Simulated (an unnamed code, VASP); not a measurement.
## C (amorphous carbon): VASP beside the unnamed code

Wanted: the spread between two codes on one cell, functional and k mesh. The cell is taken from a series of runs on this material, whose earlier steps may have relaxed, scaled, displaced or heated it; both programs get it as it stands.

Method: plane waves, with VASP 6.6.1 beside it; revPBE, in the unnamed code.

**1. Starting point**

The cell holds 64 atoms: 64 C. Cell: a = 7.590 Å, b = 7.590 Å, c = 7.590 Å, α = 90.0°, β = 90.0°, γ = 90.0°. As first built, before any earlier steps moved the atoms or strained the cell (in the runner's words): 64 atoms (64 C) placed at random at 2.92 g/cm^3, melted at 6000 K for 10 ps at fixed volume with the Tersoff potential (Tersoff, Phys. Rev. B 39, 5566 (1989)). Quenched from 6000 K to 300 K at 100 K/ps and fixed volume, held 5 ps, then minimised at fixed cell.

**2. VASP: single point, revPBE, pair 1**

A single point takes one fixed geometry, so differences don't come from the geometry; what else differs is listed under the comparison.

Lines of VASP's logs that name or quote its potential files are left out.

Input file INCAR:

```
SYSTEM = C
PREC = Accurate
ENCUT = 520
EDIFF = 1E-06
NELM = 120
ISMEAR = 0
SIGMA = 0.05
LREAL = Auto
ALGO = Normal
GGA = RE
NBANDS = 176
LORBIT = 11
LWAVE = .FALSE.
LCHARG = .FALSE.
ISIF = 2
LASPH = .TRUE.
GGA_COMPAT = .FALSE.
NCORE = 2
```

Input file POSCAR:

```
C
1.0
    7.5903000000      0.0000000000      0.0000000000
    0.0000000000      7.5903000000      0.0000000000
    0.0000000000      0.0000000000      7.5903000000
C
64
Direct
    0.5597300000      0.1092200000      0.9393100000
    0.2991900000      0.7932400000      0.9240200000
    0.9759900000      0.1299300000      0.4753900000
    0.3960100000      0.8968000000      0.6291300000
    0.0449900000      0.4984200000      0.5728000000
    0.3368200000      0.9397000000      0.3069000000
    0.5227000000      0.5848400000      0.0164700000
    0.3974100000      0.3550000000      0.7665400000
    0.6992800000      0.5096200000      0.9617500000
    0.8924800000      0.2006700000      0.0958900000
    0.3038200000      0.9986900000      0.4847700000
    0.8618300000      0.4411900000      0.5743000000
    0.9402700000      0.9976700000      0.3375300000
    0.0755700000      0.8532900000      0.6864500000
    0.2016800000      0.7907000000      0.0844500000
    0.8279600000      0.2435700000      0.5567900000
    0.8670200000      0.7458700000      0.0898300000
    0.7722400000      0.6996800000      0.7683100000
    0.5674500000      0.2542200000      0.7816400000
    0.2466800000      0.2683100000      0.8345100000
    0.9223400000      0.9619000000      0.7396000000
    0.0254000000      0.8648800000      0.0887800000
    0.9348300000      0.7979800000      0.3882600000
    0.0474400000      0.5122500000      0.2399100000
    0.0373100000      0.5509800000      0.9082800000
    0.4695100000      0.6199800000      0.2027200000
    0.2500500000      0.8895900000      0.7693400000
    0.5585000000      0.5243100000      0.3430100000
    0.1891900000      0.2951100000      0.0157300000
    0.6168000000      0.9582300000      0.6196200000
    0.7398600000      0.8898000000      0.7625000000
    0.7166900000      0.3422400000      0.8720500000
    0.4546700000      0.3597000000      0.4142400000
    0.9606400000      0.1403300000      0.7764600000
    0.4065500000      0.6500400000      0.8874300000
    0.2438500000      0.6734400000      0.4366200000
    0.1523200000      0.4939500000      0.4064100000
    0.8561800000      0.6294900000      0.9303300000
    0.6282700000      0.1433000000      0.2678600000
    0.7680300000      0.2726100000      0.2228900000
    0.1092400000      0.4610600000      0.0599800000
    0.5534800000      0.2057200000      0.4326300000
    0.6716500000      0.9480500000      0.2739300000
    0.3539900000      0.5514500000      0.7333000000
    0.6632200000      0.9492300000      0.9331200000
    0.6485300000      0.8494200000      0.4492700000
    0.8853000000      0.6252500000      0.2529400000
    0.1775700000      0.1469000000      0.1291900000
    0.7149900000      0.8627200000      0.1014400000
    0.1274800000      0.1989400000      0.7128300000
    0.6405200000      0.1632400000      0.6031400000
    0.1367300000      0.5461000000      0.7364800000
    0.4969900000      0.1466500000      0.1193500000
    0.0064500000      0.0511400000      0.1556600000
    0.3107200000      0.7475200000      0.2541900000
    0.4008400000      0.6790800000      0.5736900000
    0.5888500000      0.6502600000      0.4903800000
    0.0775900000      0.7662500000      0.5117300000
    0.8665100000      0.2363700000      0.9125400000
    0.3357700000      0.0691200000      0.1752500000
    0.7258500000      0.5810700000      0.6217600000
    0.7381600000      0.4734400000      0.2726900000
    0.1809900000      0.1676000000      0.5197700000
    0.2628800000      0.3399500000      0.4298400000
```

Input file KPOINTS:

```
Automatic mesh
0
Gamma
1 1 1
0 0 0
```

The projector-augmented-wave data sets are C (PBE family, release 64).

Run with:

```console
mpirun -np 8 vasp_gam
```

Numbers of over 12 decimals in the logs are rounded to 6 here.

The program printed:

```text
[banner, memory and clock lines left out]
running    8 mpi-ranks, on    1 nodes
[...]
|                                                                             |
|               ----> ADVICE to this user running VASP <----                  |
|                                                                             |
|     You enforced a specific xc type in the INCAR file but a different       |
|     [... a line on the potential file left out ...]
|     I HOPE YOU KNOW WHAT YOU ARE DOING!                                     |
|                                                                             |

 LDA part: xc-table for (Slater+PW92), standard interpolation
 POSCAR, INCAR and KPOINTS ok, starting setup
[...]
entering main loop
       N       E                     dE             d eps       ncg     rms          rms(c)
DAV:   1     0.170701624812E+04    0.17070E+04   -0.15396E+05   352   0.149E+03
DAV:   2    -0.360484893313E+03   -0.20675E+04   -0.19263E+04   440   0.337E+02
DAV:   3    -0.520505370493E+03   -0.16002E+03   -0.15422E+03   424   0.895E+01
DAV:   4    -0.524812407522E+03   -0.43070E+01   -0.42746E+01   424   0.152E+01
[...]
DAV:  19    -0.502594039527E+03   -0.96442E-05   -0.18374E-05   408   0.120E-02    0.729E-03
DAV:  20    -0.502594041450E+03   -0.19231E-05   -0.38073E-06   312   0.547E-03    0.522E-03
DAV:  21    -0.502594042001E+03   -0.55060E-06   -0.18262E-06   248   0.331E-03
   1 F= -.50259404E+03 E0= -.50257770E+03  d E =-.326758E-01
```

From OUTCAR (step 2):

```text
  Total        7.4272096      6.0230460      9.6261782     -4.1832993     -8.8926104     10.5986978
  in kB       27.2119359     22.0673374     35.2685542    -15.3268424    -32.5808960     38.8316880
  external PRESSURE =      28.1826092 kB  Pullay stress =       0.0000000 kB

 POSITION                                       TOTAL-FORCE (eV/Angst)
 -----------------------------------------------------------------------------------
      4.24852      0.82901      7.12964         0.030007     -1.056306     -0.415702
      2.27094      6.02093      7.01359        -1.643049      1.913779      1.053969
      7.40806      0.98621      3.60835        -1.286066      0.817481     -2.002961
      3.00583      6.80698      4.77529        -0.530661     -0.578857     -0.121231
      0.34149      3.78316      4.34772        -0.909853      2.254935      1.961641
      2.55656      7.13260      2.32946         0.296906     -0.839393      2.731846
      3.96745      4.43911      0.12501        -0.213700      0.347917      3.098118
      3.01646      2.69456      5.81827         1.894165      1.280063     -0.606921
      5.30774      3.86817      7.29997        -1.751160     -2.722797      0.842448
      6.77419      1.52315      0.72783        -3.204197      0.219939     -2.184115
      2.30608      7.58036      3.67955         1.634942      1.195424     -1.073987
      6.54155      3.34876      4.35911        -2.934536     -1.112082      0.478053
      7.13693      7.57261      2.56195        -0.401704     -1.454476      0.509249
      0.57360      6.47673      5.21036         0.664007      1.841186     -0.647330
[...]
-----------------------------------------------------------------------------------
    total drift:                                0.058634      0.049190      0.027731

  FREE ENERGIE OF THE ION-ELECTRON SYSTEM (eV)
  ---------------------------------------------------
  free  energy   TOTEN  =      -502.5940420009 eV

  energy  without entropy=     -502.5613661927  energy(sigma->0) =     -502.57770410

[... 2 further parts left out ...]
```

The gap is under twice the smearing width, so the edge states are partly filled and the run can't tell a small gap from a semimetal.

**3. The unnamed code: single point, revPBE, pair 1**

The unnamed code runs on its default PAW (the set named soft_2) files.

The same cell, functional, mesh and smearing now go to the unnamed code, which takes its cutoff from its data sets.

Input file input.yaml:

```yaml
crystal:
  lattice:
    - [7.5903, 0.0, 0.0]
    - [0.0, 7.5903, 0.0]
    - [0.0, 0.0, 7.5903]
  atoms:
    - { symbol: C, position: [0.55973, 0.10922, 0.93931] }
    - { symbol: C, position: [0.29919, 0.79324, 0.92402] }
    - { symbol: C, position: [0.97599, 0.12993, 0.47539] }
    - { symbol: C, position: [0.39601, 0.8968, 0.62913] }
    - { symbol: C, position: [0.04499, 0.49842, 0.5728] }
    - { symbol: C, position: [0.33682, 0.9397, 0.3069] }
    - { symbol: C, position: [0.5227, 0.58484, 0.01647] }
    - { symbol: C, position: [0.39741, 0.355, 0.76654] }
    - { symbol: C, position: [0.69928, 0.50962, 0.96175] }
    - { symbol: C, position: [0.89248, 0.20067, 0.09589] }
    - { symbol: C, position: [0.30382, 0.99869, 0.48477] }
    - { symbol: C, position: [0.86183, 0.44119, 0.5743] }
    - { symbol: C, position: [0.94027, 0.99767, 0.33753] }
    - { symbol: C, position: [0.07557, 0.85329, 0.68645] }
    - { symbol: C, position: [0.20168, 0.7907, 0.08445] }
    - { symbol: C, position: [0.82796, 0.24357, 0.55679] }
    - { symbol: C, position: [0.86702, 0.74587, 0.08983] }
    - { symbol: C, position: [0.77224, 0.69968, 0.76831] }
    - { symbol: C, position: [0.56745, 0.25422, 0.78164] }
    - { symbol: C, position: [0.24668, 0.26831, 0.83451] }
    - { symbol: C, position: [0.92234, 0.9619, 0.7396] }
    - { symbol: C, position: [0.0254, 0.86488, 0.08878] }
    - { symbol: C, position: [0.93483, 0.79798, 0.38826] }
    - { symbol: C, position: [0.04744, 0.51225, 0.23991] }
    - { symbol: C, position: [0.03731, 0.55098, 0.90828] }
    - { symbol: C, position: [0.46951, 0.61998, 0.20272] }
    - { symbol: C, position: [0.25005, 0.88959, 0.76934] }
    - { symbol: C, position: [0.5585, 0.52431, 0.34301] }
    - { symbol: C, position: [0.18919, 0.29511, 0.01573] }
    - { symbol: C, position: [0.6168, 0.95823, 0.61962] }
    - { symbol: C, position: [0.73986, 0.8898, 0.7625] }
    - { symbol: C, position: [0.71669, 0.34224, 0.87205] }
    - { symbol: C, position: [0.45467, 0.3597, 0.41424] }
    - { symbol: C, position: [0.96064, 0.14033, 0.77646] }
    - { symbol: C, position: [0.40655, 0.65004, 0.88743] }
    - { symbol: C, position: [0.24385, 0.67344, 0.43662] }
    - { symbol: C, position: [0.15232, 0.49395, 0.40641] }
    - { symbol: C, position: [0.85618, 0.62949, 0.93033] }
    - { symbol: C, position: [0.62827, 0.1433, 0.26786] }
    - { symbol: C, position: [0.76803, 0.27261, 0.22289] }
    - { symbol: C, position: [0.10924, 0.46106, 0.05998] }
    - { symbol: C, position: [0.55348, 0.20572, 0.43263] }
    - { symbol: C, position: [0.67165, 0.94805, 0.27393] }
    - { symbol: C, position: [0.35399, 0.55145, 0.7333] }
    - { symbol: C, position: [0.66322, 0.94923, 0.93312] }
    - { symbol: C, position: [0.64853, 0.84942, 0.44927] }
    - { symbol: C, position: [0.8853, 0.62525, 0.25294] }
    - { symbol: C, position: [0.17757, 0.1469, 0.12919] }
    - { symbol: C, position: [0.71499, 0.86272, 0.10144] }
    - { symbol: C, position: [0.12748, 0.19894, 0.71283] }
    - { symbol: C, position: [0.64052, 0.16324, 0.60314] }
    - { symbol: C, position: [0.13673, 0.5461, 0.73648] }
    - { symbol: C, position: [0.49699, 0.14665, 0.11935] }
    - { symbol: C, position: [0.00645, 0.05114, 0.15566] }
    - { symbol: C, position: [0.31072, 0.74752, 0.25419] }
    - { symbol: C, position: [0.40084, 0.67908, 0.57369] }
    - { symbol: C, position: [0.58885, 0.65026, 0.49038] }
    - { symbol: C, position: [0.07759, 0.76625, 0.51173] }
    - { symbol: C, position: [0.86651, 0.23637, 0.91254] }
    - { symbol: C, position: [0.33577, 0.06912, 0.17525] }
    - { symbol: C, position: [0.72585, 0.58107, 0.62176] }
    - { symbol: C, position: [0.73816, 0.47344, 0.27269] }
    - { symbol: C, position: [0.18099, 0.1676, 0.51977] }
    - { symbol: C, position: [0.26288, 0.33995, 0.42984] }
kpoints:
  mp_grid: { grid: [1, 1, 1] }
hamiltonian:
  xc: revpbe
scf:
  occupations: { method: gaussian, width: 0.05 }
output:
  forces: true
```

Run with:

```console
dft run input.yaml --threads 4 --pin off --max-ram 8192MiB --backend cpu --events-out ev --progress --plain --runs-dir out
```

The program printed:

```text
Engine: dft, aarch64-unknown-linux-gnu
Pseudopotentials: kind: paw
Pseudopotential: C, paw, valence charge 4, recommended cutoff 420 eV (normal), C.paw
Functional definition: revPBE
  parameter kappa = 1.245
  parameter beta = 0.066725
  exchange = pbe_x(kappa = kappa, mu = beta*pi^2/3)
  correlation = pbe_c(beta = beta)
Crystal: 64 atoms, lattice volume = 437.297 Å³
Basis set: ecut = 420 eV, 8409 PW (Γ), exchange–correlation on 108×108×108 points (8 copies of the dense FFT grid, shifted against one another)
Bands: 192, of which v1, the nominal top of the filled ones, is band 128 counted from 1 (127 counted from 0)
Symmetry: 1 space group operations
Space group: P1 (ITA 1), of the structure as read, at distance tolerance 7.6e-5 Å
k-points: 1
Non-local potential: C, projectors of the file, l = 0: 2, l = 1: 2, l = 2: 1
PAW form: soft (Blöchl's): semilocal exchange-correlation on the pseudo side does not see the compensation charge
PAW frozen core: C, regenerated for the run's functional, and the local potential with it (the file was generated under x = pbe(κ = 0.804, μ = 0.219515), c = pbe(β = 0.066725))
PAW one-centre angular grid: C, 110 points (default); XC on 64 Gauss nodes
Initial density: superposition of atomic densities (neutral atoms: chi_scale 0, normalization atom), corrected by the library's trained network
Initial wavefunctions: pseudopotential atomic-orbital guess
Functional: x = revpbe(κ = 1.245, μ = 0.219515), c = pbe(β = 0.066725)
SCF iter   1: F=—  HF=-16056.134273 eV  |F-HF|=—  |Δ(HF+E_count)|=         —  Δρ=2.05e-2  dr2=3.07e0  ethr=1.77e-3  ⟨swp⟩=6.0  Hψ=783  notcnv=0  defer=41
preconditioner: auto → Resta (q_TF=auto, 2.495 Å⁻¹)  ε∞=4.7  [insulator: Δε(μ)=0.163 eV  Ē_g=14.754 eV  σ=0.050 eV  W_gap=0.98  n_scr=122 (ndim 8)  ℏωp=28.4 eV  f_vac=0.000  D(μ)=3.34/eV (n_scr^D=18)  ε∞_Penn≈4.7]
SCF iter   2: F=—  HF=-16055.823659 eV  |F-HF|=—  |Δ(HF+E_count)|=   3.11e-1  Δρ=9.04e-3  dr2=5.60e-1  ethr=1.20e-3  ⟨swp⟩=1.0  Hψ=221  notcnv=0  defer=46
SCF iter   3: F=—  HF=-16055.746618 eV  |F-HF|=—  |Δ(HF+E_count)|=   7.70e-2  Δρ=2.39e-3  dr2=2.50e-2  ethr=2.19e-4  ⟨swp⟩=3.0  Hψ=244  notcnv=0  defer=57
SCF iter   4: F=—  HF=-16055.745511 eV  |F-HF|=—  |Δ(HF+E_count)|=   1.11e-3  Δρ=7.58e-4  dr2=2.87e-3  ethr=9.75e-6  ⟨swp⟩=3.0  Hψ=253  notcnv=0  defer=13
automatic band count: iteration 4 solves 148 bands in place of 192: the levels show a gap, and the empty bands left out lie too high to hold charge; the band table lists the bands solved (type scf.n_extra_bands for more)
SCF iter   5: F=—  HF=-16055.745556 eV  |F-HF|=—  |Δ(HF+E_count)|=   4.51e-5  Δρ=2.30e-4  dr2=3.20e-4  ethr=1.12e-6  ⟨swp⟩=3.0  Hψ=279  notcnv=0  defer=13
SCF iter   6: F=—  HF=-16055.745613 eV  |F-HF|=—  |Δ(HF+E_count)|=   5.72e-5  Δρ=6.79e-5  dr2=2.14e-5  ethr=1.25e-7  ⟨swp⟩=3.0  Hψ=276  notcnv=0  defer=13
SCF iter   7: F=—  HF=-16055.745676 eV  |F-HF|=—  |Δ(HF+E_count)|=   6.28e-5  Δρ=2.42e-5  dr2=4.94e-6  ethr=8.35e-9  ⟨swp⟩=3.0  Hψ=335  notcnv=0  defer=13
SCF iter   8: F=—  HF=-16055.745676 eV  |F-HF|=—  |Δ(HF+E_count)|=   7.32e-7  Δρ=6.34e-6  dr2=2.00e-7  ethr=1.93e-9  ⟨swp⟩=2.0  Hψ=154  notcnv=0  defer=13
SCF iter   9: F=-16055.745676 eV  HF=-16055.745676 eV  |F-HF|=1.59e-8  |Δ(HF+E_count)|=   4.95e-8  Δρ=2.16e-6  dr2=2.87e-8  ethr=3.91e-11  ⟨swp⟩=4.0  Hψ=493  notcnv=0
SCF 1 converged in 9 iterations: F = -16055.745676 eV  dr2 = 2.87e-8
  greatest PAW one-centre occupation: 0.690 electrons in one spin orbital (limit 2), on the C atom at site 59 (counted from 0), in its partial waves of l = 0
SCF converged after 9 iterations
Free energy (F): -16055.745676 eV
Harris-Foulkes:  -16055.745676 eV  (|F-HF|=1.59e-8)
Internal energy: -16055.712934 eV  (E = F + TS)
E sigma→0 (E₀):  -16055.729305 eV
Entropy (-TS):   -0.032742 eV (-0.512 meV/atom)
Fermi energy:    10.848619 eV
--- Per-component energies (eV) ---
  E_band       = 435.771008
  E_kinetic    = 5768.199585
  E_local      = -5823.931248  (includes V_loc(G=0)·N_el)
  E_nonlocal   = 1693.168606
  E_hartree    = 1497.302134
  E_xc         = -3070.452894
  E_vxc        = -3802.719067  (∫ρ·V_xc dr)
  E_paw        = -6393.577927  (= ΣΔE_a)
  E_vpaw       = -393.552207  (= ΣTr[D̂ρ^β])
  E_aug_tail   = 0.000455  (compensation charges beyond the density's cutoff)
  E_ewald      = -9725.674926
  E_core_change = -0.746720  (= ΣΔE_core)
  E_smearing   = -0.032742  (= −TS)
  E_closure    = 0.000000  (closes the sum)
  Σ components = -16055.745676   (vs F -16055.745676, Δ=0.00e0)
--- Forces (eV/Å), atoms counted from 1 ---
  atom   1  C      0.03669222    -1.08168759    -0.38738111
  atom   2  C     -1.64692120     1.89490411     1.04596741
  atom   3  C     -1.29550594     0.81562638    -2.01692802
  atom   4  C     -0.57072410    -0.57676426    -0.13126807
  atom   5  C     -0.90085786     2.26484673     1.96033104
  atom   6  C      0.29160407    -0.81401599     2.73190783
  atom   7  C     -0.23444027     0.35975547     3.09427327
  atom   8  C      1.86587892     1.27051898    -0.59835352
  atom   9  C     -1.74447061    -2.72782122     0.83356283
  atom  10  C     -3.22347725     0.21365552    -2.19266914
  atom  11  C      1.65346964     1.17782156    -1.09656243
  atom  12  C     -2.92533875    -1.10606289     0.48089615
  atom  13  C     -0.38776111    -1.43598645     0.51814264
  atom  14  C      0.66736319     1.84992984    -0.65842898
  atom  15  C      0.70239110    -0.22870218     0.57673613
  atom  16  C      1.91816156    -0.17952380     1.58526312
  atom  17  C      0.16539019    -0.31053703     0.82242278
  atom  18  C     -0.76981942    -2.23696071    -3.30217071
  atom  19  C     -0.66949457    -1.23379647     0.27907309
  atom  20  C     -1.49466291    -0.73381816    -0.97390542
  atom  21  C      1.73143433    -1.71102953     0.33356264
  atom  22  C      0.53725031     0.50956212    -0.53733544
  atom  23  C     -0.23128418    -0.29423977     0.24178139
  atom  24  C      0.89774153    -0.50164299    -2.28081709
[...]
atom  57  C     -0.81381747     1.99766012     1.83417132
  atom  58  C     -0.34263770     0.20520550     0.72289460
  atom  59  C      1.37522934     0.22440254     2.91714212
  atom  60  C     -2.38800098     2.69415198    -1.67761427
  atom  61  C      2.53770641     1.35589787     1.55792228
  atom  62  C      0.44418723    -2.69520424    -1.06795032
  atom  63  C     -1.50446385     0.34059207    -0.41901252
  atom  64  C      4.67912952    -1.02980958     0.17620416
  max |Σ_I F_I| component: 4.08e-5 eV/Å
```

Wall time 2 s (4 threads of Arm Neoverse V2, shared host); peak memory 0.54 GiB.

**4. Comparison**

Known differences besides the potentials themselves: the cutoff is 420 eV in the unnamed code and 520 eV in VASP (PREC = Accurate, projectors in real space); the unnamed code makes its cores anew for this functional, VASP keeps those of its PBE data sets. Total energies have different zeros and are not compared.

Forces on 9 of the 64 atoms, those with the largest forces and the largest differences (eV/Å; atoms numbered as in POSCAR):

| atom | unnamed code x, y, z | VASP x, y, z |
| --- | --- | --- |
| C4 | -0.571, -0.577, -0.131 | -0.531, -0.579, -0.121 |
| C10 | -3.223, 0.214, -2.193 | -3.204, 0.220, -2.184 |
| C18 | -0.770, -2.237, -3.302 | -0.765, -2.240, -3.302 |
| C23 | -0.231, -0.294, 0.242 | -0.261, -0.300, 0.216 |
| C33 | -4.592, 0.539, -0.598 | -4.588, 0.572, -0.601 |
| C40 | 0.927, 3.748, -0.452 | 0.928, 3.786, -0.438 |
| C50 | 3.338, -0.368, 2.107 | 3.335, -0.367, 2.078 |
| C60 | -2.388, 2.694, -1.678 | -2.387, 2.695, -1.684 |
| C64 | 4.679, -1.030, 0.176 | 4.658, -1.059, 0.177 |

The forces differ by 13 meV/Å r.m.s., which is 0.9 % of the r.m.s. force of 1.429 eV/Å (both taken over all components).

(Continued in part 2 of 2.)

[Lines on the potential files, build, host, timing and source positions are cut from VASP's logs without a mark.]

[Logs are printed without paths, hosts, clocks, repeated set-up lines and the standing remarks that a program may print on its own settings, such as how far it seeks lower states.]

[Hosts, paths, dates, database ids (printed as entryN), source tags and the programs' standing remarks are cut or masked in the printed files.]

[VASP runs that did not converge can be left out without a line of their own.]
